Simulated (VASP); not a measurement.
## A VASP study of B6As (r2SCAN): structure first, properties next

Wanted: the relaxed cell of B6As and its properties. The steps: relaxing cell and atoms (r2SCAN), single point with fields (r2SCAN), band structure (r2SCAN), total and projected DOS (r2SCAN), volume scan with r2SCAN, fit for r2SCAN and independent-particle dielectric function (r2SCAN). The start is a computed cell from the Materials Project.

Method: r2SCAN; plane waves and PAW (B, As), in VASP 6.6.1.

This is a report of a sequence of runs, with most program output left out.

## Step 1: Starting point

Before any relaxation, the start is as follows. Symmetry: R-3m, No. 166, trigonal system. Conventional cell: a = 6.137 Å, b = 6.137 Å, c = 11.895 Å, α = 90.00°, β = 90.00°, γ = 120.00°. Nearest to B lie 6 B at 1.77 to 1.90 Å. B has 5 B at 1.73 to 1.81 Å and 1 As at 2.00 Å nearest. Nearest to As lie 3 B at 2.00 Å and 1 As at 2.39 Å. Farther neighbours are not listed.

Coordinates:

```xyz
14
Lattice="3.0684 1.7716 3.9649 -3.0684 1.7716 3.9649 0.0000 -3.5431 3.9649" Properties=species:S:1:pos:R:3 pbc="T T T"
B     0.0000   -1.0969    1.4094
B    -0.9499    0.5485    1.4094
B     1.6857   -0.9732    7.5976
B     0.0000    1.9465    7.5976
B    -1.6857   -0.9732    7.5976
B     1.6857    0.9732    4.2972
B    -1.6857    0.9732    4.2972
B     0.0000   -1.9465    4.2972
B     0.9499   -0.5485   10.4854
B     0.0000    1.0969   10.4854
B    -0.9499   -0.5485   10.4854
B     0.9499    0.5485    1.4094
As    0.0000    0.0000    7.1435
As    0.0000    0.0000    4.7514
```

## Step 2: Relaxing cell and atoms (r2SCAN)

The start need not lie at this functional's minimum. ISIF = 3 frees volume, shape and positions, and EDIFFG sets the threshold on forces and stress at which the search stops. r2SCAN adds the kinetic-energy density, costs more than a GGA and is run with LASPH.

INCAR reads:

```
SYSTEM = B6As
PREC = Accurate
ENCUT = 420
EDIFF = 1E-06
NELM = 100
ISMEAR = 0
SIGMA = 0.05
LREAL = .FALSE.
ALGO = Normal
METAGGA = R2SCAN
LASPH = .TRUE.
NBANDS = 37
LORBIT = 11
LWAVE = .FALSE.
LCHARG = .FALSE.
KPAR = 8
IBRION = 2
NSW = 60
ISIF = 3
EDIFFG = -0.01
```

POSCAR reads:

```
B6As
1.0
    3.0684222178      1.7715543935      3.9649353976
   -3.0684222178      1.7715543935      3.9649353976
    0.0000000000     -3.5431087869      3.9649353976
B As
12 2
Direct
    0.0152897200      0.0152897200      0.3248784800
    0.0152897200      0.3248784800      0.0152897200
    0.8218557000      0.2724864900      0.8218557000
    0.8218557000      0.8218557000      0.2724864900
    0.2724864900      0.8218557000      0.8218557000
    0.7275135100      0.1781443000      0.1781443000
    0.1781443000      0.7275135100      0.1781443000
    0.1781443000      0.1781443000      0.7275135100
    0.9847102800      0.6751215200      0.9847102800
    0.9847102800      0.9847102800      0.6751215200
    0.6751215200      0.9847102800      0.9847102800
    0.3248784800      0.0152897200      0.0152897200
    0.6005523500      0.6005523500      0.6005523500
    0.3994476500      0.3994476500      0.3994476500
```

KPOINTS reads:

```
Automatic mesh
0
Gamma
6 6 6
0 0 0
```

Potentials, in the order of the species: B and As (PBE family, release 64).

Started as:

```bash
$ mpirun -np 8 vasp_std
```

Elapsed: 92 s, on 8 MPI ranks of AMD EPYC 9R45, shared host; peak memory 2.2 GiB.

The gap is read on the k-mesh alone, so it is an upper bound where the band edges lie off the mesh. The PAW data sets were made with PBE, which is usual practice but a small mismatch for other functionals. The run keeps the 12 symmetry operations of its start, so it cannot find a distortion of lower symmetry.

Little changed from the start: no atom moved by 0.005 Å and no cell edge by 0.1 %.

This step gave:

- electrons: 46
- bands: 37
- irreducible k points: 32
- symmetry operations: 12
- free energy (TOTEN): -120.4591 eV
- Fermi energy: 4.639 eV
- pressure: 0.02011 GPa
- metallic: no
- valence top at k: 0.5, 0.5, 0.5
- conduction bottom at k: 0.5, 0, 0
- least direct gap at k: 0.5, 0.5, 0.5
- SCF cycles over all ionic steps: 24
- gap on the k-mesh: 2.879 eV
- least direct gap on the k-mesh: 2.966 eV

It ends with a largest force of 0.005 eV/Å and a pressure of 0.02 GPa.

## Step 3: Single point with fields (r2SCAN)

The relaxed cell gets a fresh self-consistent run, on a basis set for its own volume, to fix the density and to check the remaining stress.

Edit INCAR of step 2 so:

```diff
@@ -14,7 +14,5 @@
 LWAVE = .FALSE.
-LCHARG = .FALSE.
-KPAR = 8
-IBRION = 2
-NSW = 60
-ISIF = 3
-EDIFFG = -0.01
+LCHARG = .TRUE.
+ISIF = 2
+LELF = .TRUE.
+LVHAR = .TRUE.
```

POSCAR reads:

```
B6As
1.0
    3.0681974718      1.7714246363      3.9662570784
   -3.0681974718      1.7714246363      3.9662570784
    0.0000000000     -3.5428492726      3.9662570784
B As
12 2
Direct
    0.0151726854      0.0151726854      0.3249499672
    0.0151726854      0.3249499672      0.0151726854
    0.8217650318      0.2726610933      0.8217650318
    0.8217650318      0.8217650318      0.2726610933
    0.2726610933      0.8217650318      0.8217650318
    0.7273389067      0.1782349682      0.1782349682
    0.1782349682      0.7273389067      0.1782349682
    0.1782349682      0.1782349682      0.7273389067
    0.9848273146      0.6750500328      0.9848273146
    0.9848273146      0.9848273146      0.6750500328
    0.6750500328      0.9848273146      0.9848273146
    0.3249499672      0.0151726854      0.0151726854
    0.6004097805      0.6004097805      0.6004097805
    0.3995902195      0.3995902195      0.3995902195
```

KPOINTS is that of step 2.

Started as:

```bash
$ mpirun -np 8 vasp_std
```

It took 48 s on 8 MPI ranks; peak memory 1.1 GiB.

Numbers from this step:

| Quantity | Value |
| --- | --- |
| electronic steps | 14 |
| bands | 40 |
| Fermi energy | 4.648 eV |
| pressure | 0.02140 GPa |

Valence electrons inside each PAW sphere by angular momentum. Sphere charges, by row:

```
atom  s (e)  p (e)  d (e)  tot (e)
  B1  0.684  1.268      0    1.953
  B2  0.684  1.268      0    1.953
  B3  0.698  1.384      0    2.082
  B4  0.698  1.384      0    2.082
  B5  0.698  1.384      0    2.082
  B6  0.698  1.384      0    2.082
  B7  0.698  1.384      0    2.082
  B8  0.698  1.384      0    2.082
  B9  0.684  1.268      0    1.953
 B10  0.684  1.268      0    1.953
 B11  0.684  1.268      0    1.953
 B12  0.684  1.268      0    1.953
As13   1.18  1.732  0.088        3
As14   1.18  1.732  0.088        3
```

ELF in the ac plane of the conventional cell at fractional y = 0.000, with atoms of B and As within 0.2 Å of it. It is the smooth field of the valence electrons, not physical close to the nuclei.

Values, 13 rows by 16 columns, each cell a mean:
```
0.16 0.30 0.60 0.79 0.76 0.51 0.20 0.06 0.04 0.12 0.37 0.68 0.80 0.71 0.42 0.19
0.68 0.66 0.59 0.59 0.54 0.30 0.10 0.04 0.03 0.06 0.20 0.46 0.58 0.58 0.63 0.68
0.42 0.39 0.37 0.41 0.41 0.30 0.25 0.27 0.28 0.26 0.27 0.37 0.43 0.38 0.37 0.41
0.21 0.20 0.18 0.17 0.26 0.45 0.50 0.34 0.28 0.45 0.50 0.34 0.19 0.17 0.20 0.21
0.59 0.73 0.78 0.63 0.46 0.55 0.63 0.50 0.46 0.59 0.61 0.47 0.54 0.74 0.77 0.64
0.57 0.69 0.70 0.48 0.26 0.32 0.51 0.61 0.62 0.57 0.41 0.24 0.36 0.63 0.72 0.62
0.86 0.77 0.48 0.15 0.07 0.31 0.72 0.89 0.91 0.82 0.49 0.12 0.08 0.32 0.67 0.84
0.51 0.69 0.75 0.58 0.33 0.36 0.52 0.58 0.59 0.56 0.43 0.30 0.45 0.71 0.75 0.58
0.60 0.69 0.70 0.55 0.44 0.56 0.61 0.42 0.35 0.55 0.62 0.47 0.48 0.66 0.71 0.63
0.14 0.13 0.12 0.14 0.24 0.39 0.48 0.39 0.35 0.45 0.45 0.30 0.17 0.13 0.13 0.14
0.54 0.50 0.44 0.48 0.46 0.31 0.20 0.20 0.20 0.19 0.25 0.41 0.49 0.45 0.47 0.53
0.60 0.62 0.61 0.63 0.57 0.31 0.10 0.04 0.03 0.06 0.21 0.48 0.63 0.62 0.61 0.61
0.10 0.25 0.58 0.79 0.78 0.55 0.22 0.06 0.04 0.12 0.40 0.71 0.81 0.70 0.38 0.13
```
Columns run along a (6.1 Å), rows up along c (11.9 Å), edges of the conventional cell, whose origin can differ from the input's. Atoms in or near the plane, at fractional coordinates: B at (0.52, 0.31), B at (0.48, 0.69), As at (0.00, 0.60), As at (0.00, 0.40).

Electrostatic potential energy in the ac plane of the conventional cell at fractional y = 0.000, with atoms of B and As within 0.2 Å of it. With pseudopotentials it is smooth inside the atoms' cores, unlike the true potential.

Ten even steps from '_' (-36 eV) to '@' (4 eV), each cell a mean:
```
@@%%%%####%%@@@@@@@@@@@@%%####%%@@
%%%%####%%@@@@@@@@@@@@@@%%##**##%%
%%**::--##@@@@@@@@@@@@@@%%++::==##
%%##++**%%@@@@@@@@@@@@@@@@##++**%%
@@@@@@@@@@@@@@@@@@@@@@@@@@@@@@@@@@
@@@@@@@@@@@@@@%%####%%@@@@@@@@@@@@
@@@@@@@@@@@@%%------**@@@@@@@@@@@@
++##%%@@@@@@##::++--++%%@@@@@@%%**
____++%%%%%%%%##++**%%%%%%%%##::__
++__--%%@@@@@@%%%%%%@@@@@@%%**__::
__..**%%@@@@@@%%**##%%@@@@@@%%--__
**##%%@@@@@@@@%%##%%@@@@@@@@@@%%**
--**%%@@@@@@@@%%**##@@@@@@@@%%##==
..__==%%@@@@@@%%**##%%@@@@@@##..__
==__--%%%%@@@@%%%%%%@@@@@@%%**__..
__::##%%%%%%%%++----##%%%%%%%%==..
##%%@@@@@@@@##::##--++%%@@@@@@%%%%
@@@@@@@@@@@@%%++--==##@@@@@@@@@@@@
@@@@@@@@@@@@@@@@%%%%@@@@@@@@@@@@@@
@@@@%%%%@@@@@@@@@@@@@@@@@@@@%%%%@@
%%##====%%@@@@@@@@@@@@@@%%**--++%%
%%**====##@@@@@@@@@@@@@@%%**--++%%
@@%%####%%%%@@@@@@@@@@@@%%####%%%%
@@@@%%####%%@@@@@@@@@@%%######%%@@
```
Columns run along a (6.1 Å; values clipped at the 3rd and 97th percentile), rows up along c (11.9 Å), edges of the conventional cell, whose origin can differ from the input's. Atoms in or near the plane, at fractional coordinates: B at (0.52, 0.31), B at (0.48, 0.69), As at (0.00, 0.60), As at (0.00, 0.40).

Valence density in the ac plane of the conventional cell at fractional y = 0.000, with atoms of B and As within 0.2 Å of it. It is the smooth field of the valence electrons, not physical close to the nuclei.

Ten even steps from '_' (-0.18 e/Å³) to '@' (0.86 e/Å³), each cell a mean:
```
--==**@@%%**--::::::--==##@@##++--
==**%%@@##==--::::::::--**%%%%**++
####%%%%**--::::::::::--++##%%%%##
******++==--::::::::::--==++******
----------------------------------
::::::::::--====++++==----::::::::
::::::::::--++######**==--::::::::
++====----==**########++==--====++
==**##++====++**####**====++**##++
__++##++==--==++**++====--==**##::
****++------==++##**==--::--==****
##**==::::::==##@@%%++--::::--++##
%%**==--::::==**@@%%++--::::--++##
--****==----==++****==------++**==
__++##++======++****++====++####::
******++====++######**++====++****
==--------==**##**####++----------
::::::::::--==**####++==--::::::::
::::::::------======------::::::::
========----::::::::::----========
**####**++--::::::::::--==**######
**##%%%%**==::::::::::--++##@@%%**
==++##@@##++--::::::::==**@@%%**==
::--**@@@@**--::::::--==%%@@##==--
```
Columns run along a (6.1 Å), rows up along c (11.9 Å), edges of the conventional cell, whose origin can differ from the input's. Atoms in or near the plane, at fractional coordinates: B at (0.52, 0.31), B at (0.48, 0.69), As at (0.00, 0.60), As at (0.00, 0.40).

In this run the pressure is 0.02 GPa, small enough to go on.

## Step 4: Band structure (r2SCAN)

Levels along the symmetry lines show where the bands peak and cross; KPOINTS_OPT computes them in the converged potential.

INCAR reads:

```
SYSTEM = B6As
PREC = Accurate
ENCUT = 420
EDIFF = 1E-06
NELM = 100
ISMEAR = 0
SIGMA = 0.05
LREAL = .FALSE.
ALGO = Normal
METAGGA = R2SCAN
LASPH = .TRUE.
NBANDS = 55
LORBIT = 11
LWAVE = .FALSE.
LCHARG = .FALSE.
KPAR = 8
```

POSCAR is that of step 3.

KPOINTS is that of step 3.

KPOINTS_OPT reads:

```
Line mode
12
Line-mode
Reciprocal
  0.00000000   0.00000000   0.00000000 GAMMA
  0.50000000   0.00000000   0.00000000 L

  0.50000000   0.00000000   0.00000000 L
  0.50000000   0.29964852  -0.29964852 B1

  0.70035148   0.50000000   0.29964852 B
  0.50000000   0.50000000   0.50000000 Z

  0.50000000   0.50000000   0.50000000 Z
  0.00000000   0.00000000   0.00000000 GAMMA

  0.00000000   0.00000000   0.00000000 GAMMA
  0.39982426   0.00000000  -0.39982426 X

  0.60017574   0.39982426   0.00000000 Q
  0.50000000   0.50000000   0.00000000 F

  0.50000000   0.50000000   0.00000000 F
  0.60017574   0.60017574   0.29964852 P1

  0.60017574   0.60017574   0.29964852 P1
  0.50000000   0.50000000   0.50000000 Z

  0.50000000   0.00000000   0.00000000 L
  0.70035148   0.39982426   0.39982426 P
```

Started as:

```bash
$ mpirun -np 8 vasp_std
```

Run time: 2.4 min. Hardware: 8 MPI ranks; peak memory 2.9 GiB.

Spin-orbit coupling is off here; it would split degenerate levels, and it lifts a valence top of As p states by about 0.1 eV.

Numbers from this step:

```yaml
bands: 55
fermi_energy: 4.644 eV
pressure: 0.02096 GPa
least_gap_on_mesh_and_path: 2.879 eV
least_direct_gap_on_mesh_and_path: 2.966 eV
```

The electronic bands at the labelled points (eV, zero at the valence-band top; v1 is the highest filled band, c1 the lowest empty one):

```
          point     v4     v3     v2     v1    c1    c2    c3    c4
              Γ  -0.21  -0.21  -0.08  -0.08  4.78  5.09  5.09  5.29
0.45 of the way  -0.94  -0.58  -0.55  -0.07  4.23  4.86  5.53  5.53
              L  -1.42  -1.40  -1.17  -0.11  2.88  4.48  4.96  5.46
0.55 of the way  -1.60  -1.22  -0.75  -0.67  3.57  4.36  5.13  5.79
             B1  -1.37  -1.28  -1.26  -0.75  4.06  4.26  4.81  5.37
      jump to B  -1.37  -1.28  -1.26  -0.75  4.06  4.26  4.81  5.37
0.45 of the way  -1.12  -1.05  -0.88  -0.26  3.61  3.97  4.36  4.91
              Z  -0.85  -0.83  -0.83   0.00  2.97  3.96  4.03  4.91
0.45 of the way  -1.46  -1.05  -0.51  -0.51  3.27  4.34  5.02  5.02
              Γ  -0.21  -0.21  -0.08  -0.08  4.78  5.09  5.09  5.29
0.45 of the way  -0.99  -0.77  -0.70  -0.17  4.62  5.09  5.56  5.57
              X  -1.45  -1.34  -0.91  -0.27  3.74  4.22  5.10  5.85
      jump to Q  -1.45  -1.34  -0.91  -0.27  3.74  4.22  5.10  5.85
0.45 of the way  -1.61  -1.15  -0.78  -0.28  3.68  4.50  5.14  5.62
              F  -1.65  -1.03  -0.72  -0.29  3.69  4.76  5.07  5.40
0.45 of the way  -1.59  -1.04  -0.80  -0.60  3.81  4.67  5.07  5.22
             P1  -1.35  -1.15  -1.04  -0.63  4.06  4.15  4.87  5.02
0.45 of the way  -1.04  -0.99  -0.84  -0.20  3.47  3.98  4.27  4.93
              Z  -0.85  -0.83  -0.83   0.00  2.97  3.96  4.03  4.91
      jump to L  -1.42  -1.40  -1.17  -0.11  2.88  4.48  4.96  5.46
0.55 of the way  -1.36  -1.35  -1.06  -0.94  3.69  4.42  4.95  5.18
              P  -1.35  -1.15  -1.04  -0.63  4.06  4.15  4.87  5.02
```

Of the projections kept (B, As), the largest for each band there; the rest of the weight can lie on other orbitals:

```
point      v4      v3      v2      v1      c1       c2      c3       c4
    Γ  B 0.68  B 0.68  B 1.00  B 1.00  B 0.78   B 0.82  B 0.82  As 0.74
    L  B 0.94  B 0.57  B 0.81  B 0.99  B 0.52   B 0.90  B 0.86   B 0.61
   B1  B 0.83  B 0.75  B 0.84  B 0.95  B 0.94  As 0.59  B 0.79   B 0.64
    B  B 0.83  B 0.75  B 0.84  B 0.95  B 0.94  As 0.59  B 0.79   B 0.64
    Z  B 0.65  B 0.96  B 0.96  B 0.95  B 0.58  As 0.61  B 1.00   B 0.97
    Γ  B 0.68  B 0.68  B 1.00  B 1.00  B 0.78   B 0.82  B 0.82  As 0.74
```

The path finds the gap of the mesh within 0.02 eV, so the mesh comes close to both band edges.

## Step 5: Total and projected DOS (r2SCAN)

A density of states needs more k-points than a total energy; ISMEAR = -5 takes tetrahedra, and LORBIT projects the states on the PAW spheres. The mesh is finer than in the run before.

Edit INCAR of step 4 so:

```diff
@@ -5,3 +5,3 @@
 NELM = 100
-ISMEAR = 0
+ISMEAR = -5
 SIGMA = 0.05
@@ -16 +16,2 @@
 KPAR = 8
+NEDOS = 2001
```

POSCAR is that of step 4.

KPOINTS reads:

```
Automatic mesh
0
Gamma
8 8 8
0 0 0
```

Started as:

```bash
$ mpirun -np 8 vasp_std
```

It took 2.2 min on 8 MPI ranks; peak memory 3 GiB.

Numbers from this step:

- irreducible k points: 65
- Fermi energy: 4.384 eV
- pressure: 0.02090 GPa

The density of states has structure finer than the step of the table below, so its rows give means over 0.5 eV, whole bins alone (the curve runs from -12.0 to 6.62 eV). Peaks (eV: height): total -5.92: 8.21, -2.11: 8.22, -1.09: 8.59, 5.04: 8.47; B p -2.48: 3.79, -2.11: 4.11, -1.09: 4.36, -0.44: 3.28; As p -3.60: 0.875, -3.04: 0.872, -2.11: 0.769, -1.18: 1.08; B s -10.75: 2.33, -7.59: 1.91, -6.47: 1.11, -5.92: 1.76; As d -1.18: 0.0542, 5.04: 0.342, 5.51: 0.195, 6.44: 0.312.

States under -12.0 eV and over 6.6 eV are left out. Table of density of states by energy, zero at the valence-band top; means over each step; values in states/eV/cell:

```
energy (eV)  total     B p     As p     B s     As d     As s
      -11.5   1.65   0.179   0.0277   0.577  0.00309    0.341
      -11.0   4.15   0.610   0.0633    1.84  0.00631    0.343
      -10.5   4.08   0.723   0.0464    1.72  0.00576    0.365
      -10.0   1.52   0.308   0.0257   0.486  0.00239    0.263
       -9.5   2.01   0.428   0.0393   0.518  0.00393    0.473
       -9.0  0.985   0.230   0.0178   0.230  0.00173    0.252
       -8.5  0.147  0.0381  0.00204  0.0317   1.7e-4   0.0396
       -8.0  0.486   0.130   0.0267   0.133   4.9e-4  0.00164
       -7.5   3.94    1.13    0.153    1.13  0.00607   0.0202
       -7.0   3.01   0.938    0.151   0.768  0.00722   0.0305
       -6.5   3.96    1.25    0.249   0.984   0.0141   0.0474
       -6.0   4.51    1.48    0.305   0.990   0.0183   0.0667
       -5.5   3.72    1.32    0.188   0.764   0.0142    0.121
       -5.0   1.94   0.724    0.129   0.318  0.00628   0.0579
       -4.5   2.29   0.922    0.216   0.248  0.00557   0.0228
       -4.0   3.26    1.16    0.554   0.196   0.0132   0.0201
       -3.5   3.82    1.33    0.685   0.272   0.0199   0.0205
       -3.0   5.50    2.20    0.675   0.504   0.0311   0.0283
       -2.5   6.74    3.15    0.600   0.496   0.0369   0.0306
       -2.0   6.56    3.26    0.630   0.305   0.0408   0.0221
       -1.5   6.27    2.99    0.797   0.304   0.0378   0.0182
       -1.0   6.67    3.38    0.821   0.258   0.0432   0.0126
       -0.5   4.88    2.77    0.445   0.182   0.0258  0.00519
        0.0  0.727   0.453   0.0374  0.0283  0.00241   3.0e-4
        0.5      0       0        0       0        0        0
        1.0      0       0        0       0        0        0
        1.5      0       0        0       0        0        0
        2.0      0       0        0       0        0        0
        2.5      0       0        0       0        0        0
        3.0  0.180  0.0330   0.0295  0.0105  0.00428  0.00749
        3.5   1.49   0.315    0.246  0.0668   0.0348   0.0680
        4.0   3.19   0.897    0.381   0.120   0.0708   0.0969
        4.5   2.73   0.826    0.207   0.153   0.0798   0.0717
        5.0   5.23    1.68    0.191   0.314    0.195    0.103
        5.5   4.39    1.40    0.282   0.263    0.156    0.114
        6.0   3.29    1.02    0.199   0.225    0.127    0.125
```

The gap on this mesh is 2.88 eV. In the top eV of the valence band the largest shares in the PAW spheres are B p 55 % and As p 10 %; in the lowest eV of the conduction band, B p 23 % and As p 15 %. The rest lies in smaller channels or between the spheres.

## Step 6: Volume scan with r2SCAN

An equation of state needs energies on both sides of the minimum, all on one mesh and cutoff.

INCAR reads:

```
SYSTEM = B6As
PREC = Accurate
ENCUT = 420
EDIFF = 1E-06
NELM = 100
ISMEAR = 0
SIGMA = 0.05
LREAL = .FALSE.
ALGO = Normal
METAGGA = R2SCAN
LASPH = .TRUE.
NBANDS = 37
LORBIT = 11
LWAVE = .FALSE.
LCHARG = .FALSE.
KPAR = 8
ISIF = 2
```

Edit POSCAR of step 5 so:

```diff
@@ -2,5 +2,5 @@
 1.0
-    3.0681974718      1.7714246363      3.9662570784
-   -3.0681974718      1.7714246363      3.9662570784
-    0.0000000000     -3.5428492726      3.9662570784
+    3.0055636222      1.7352629664      3.8852903376
+   -3.0055636222      1.7352629664      3.8852903376
+    0.0000000000     -3.4705259327      3.8852903376
 B As
```

KPOINTS reads:

```
Automatic mesh
0
Gamma
6 6 6
0 0 0
```

Started as:

```bash
$ mpirun -np 8 vasp_std
```

Run time: 47 s. Hardware: 8 MPI ranks; peak memory 2.1 GiB.

The scan keeps the cell's shape and the fractional positions fixed.

This step gave:

```
bands                          : 37
irreducible k points           : 32
free energy (TOTEN)            : -120.1317 eV
Fermi energy                   : 5.135 eV
pressure                       : 14.06 GPa
least direct gap at k          : 0.5, 0, 0
gap on the k-mesh              : 3.010 eV
least direct gap on the k-mesh : 3.082 eV
```

Force by atom:

```
atom  x (eV/Å)  y (eV/Å)  z (eV/Å)   size
  B1     0.000    -0.029     0.298  0.300
  B2    -0.026     0.015     0.298  0.300
  B3    -0.258     0.149    -0.032  0.300
  B4     0.000    -0.298    -0.032  0.300
  B5     0.258     0.149    -0.032  0.300
  B6    -0.258    -0.149     0.032  0.300
  B7     0.258    -0.149     0.032  0.300
  B8     0.000     0.298     0.032  0.300
  B9     0.026    -0.015    -0.298  0.300
 B10     0.000     0.029    -0.298  0.300
 B11    -0.026    -0.015    -0.298  0.300
 B12     0.026     0.015     0.298  0.300
As13     0.000     0.000     0.085  0.085
As14     0.000     0.000    -0.085  0.085
```

The pressure here is 14.06 GPa.

(Continued in part 2 of 2.)

[Lines on the potential files, build, host, timing and source positions are cut from VASP's logs without a mark.]

[Logs are printed without paths, hosts, clocks, repeated set-up lines and the standing remarks that a program may print on its own settings, such as how far it seeks lower states.]

[Hosts, paths, dates, database ids (printed as entryN), source tags and the programs' standing remarks are cut or masked in the printed files.]

[A measured line is paired with the nearest computed mode of its activity, which favours agreement.]

[In band tables of VASP the shares of atoms and orbitals are scaled to a sum of 1 inside the atoms' spheres.]
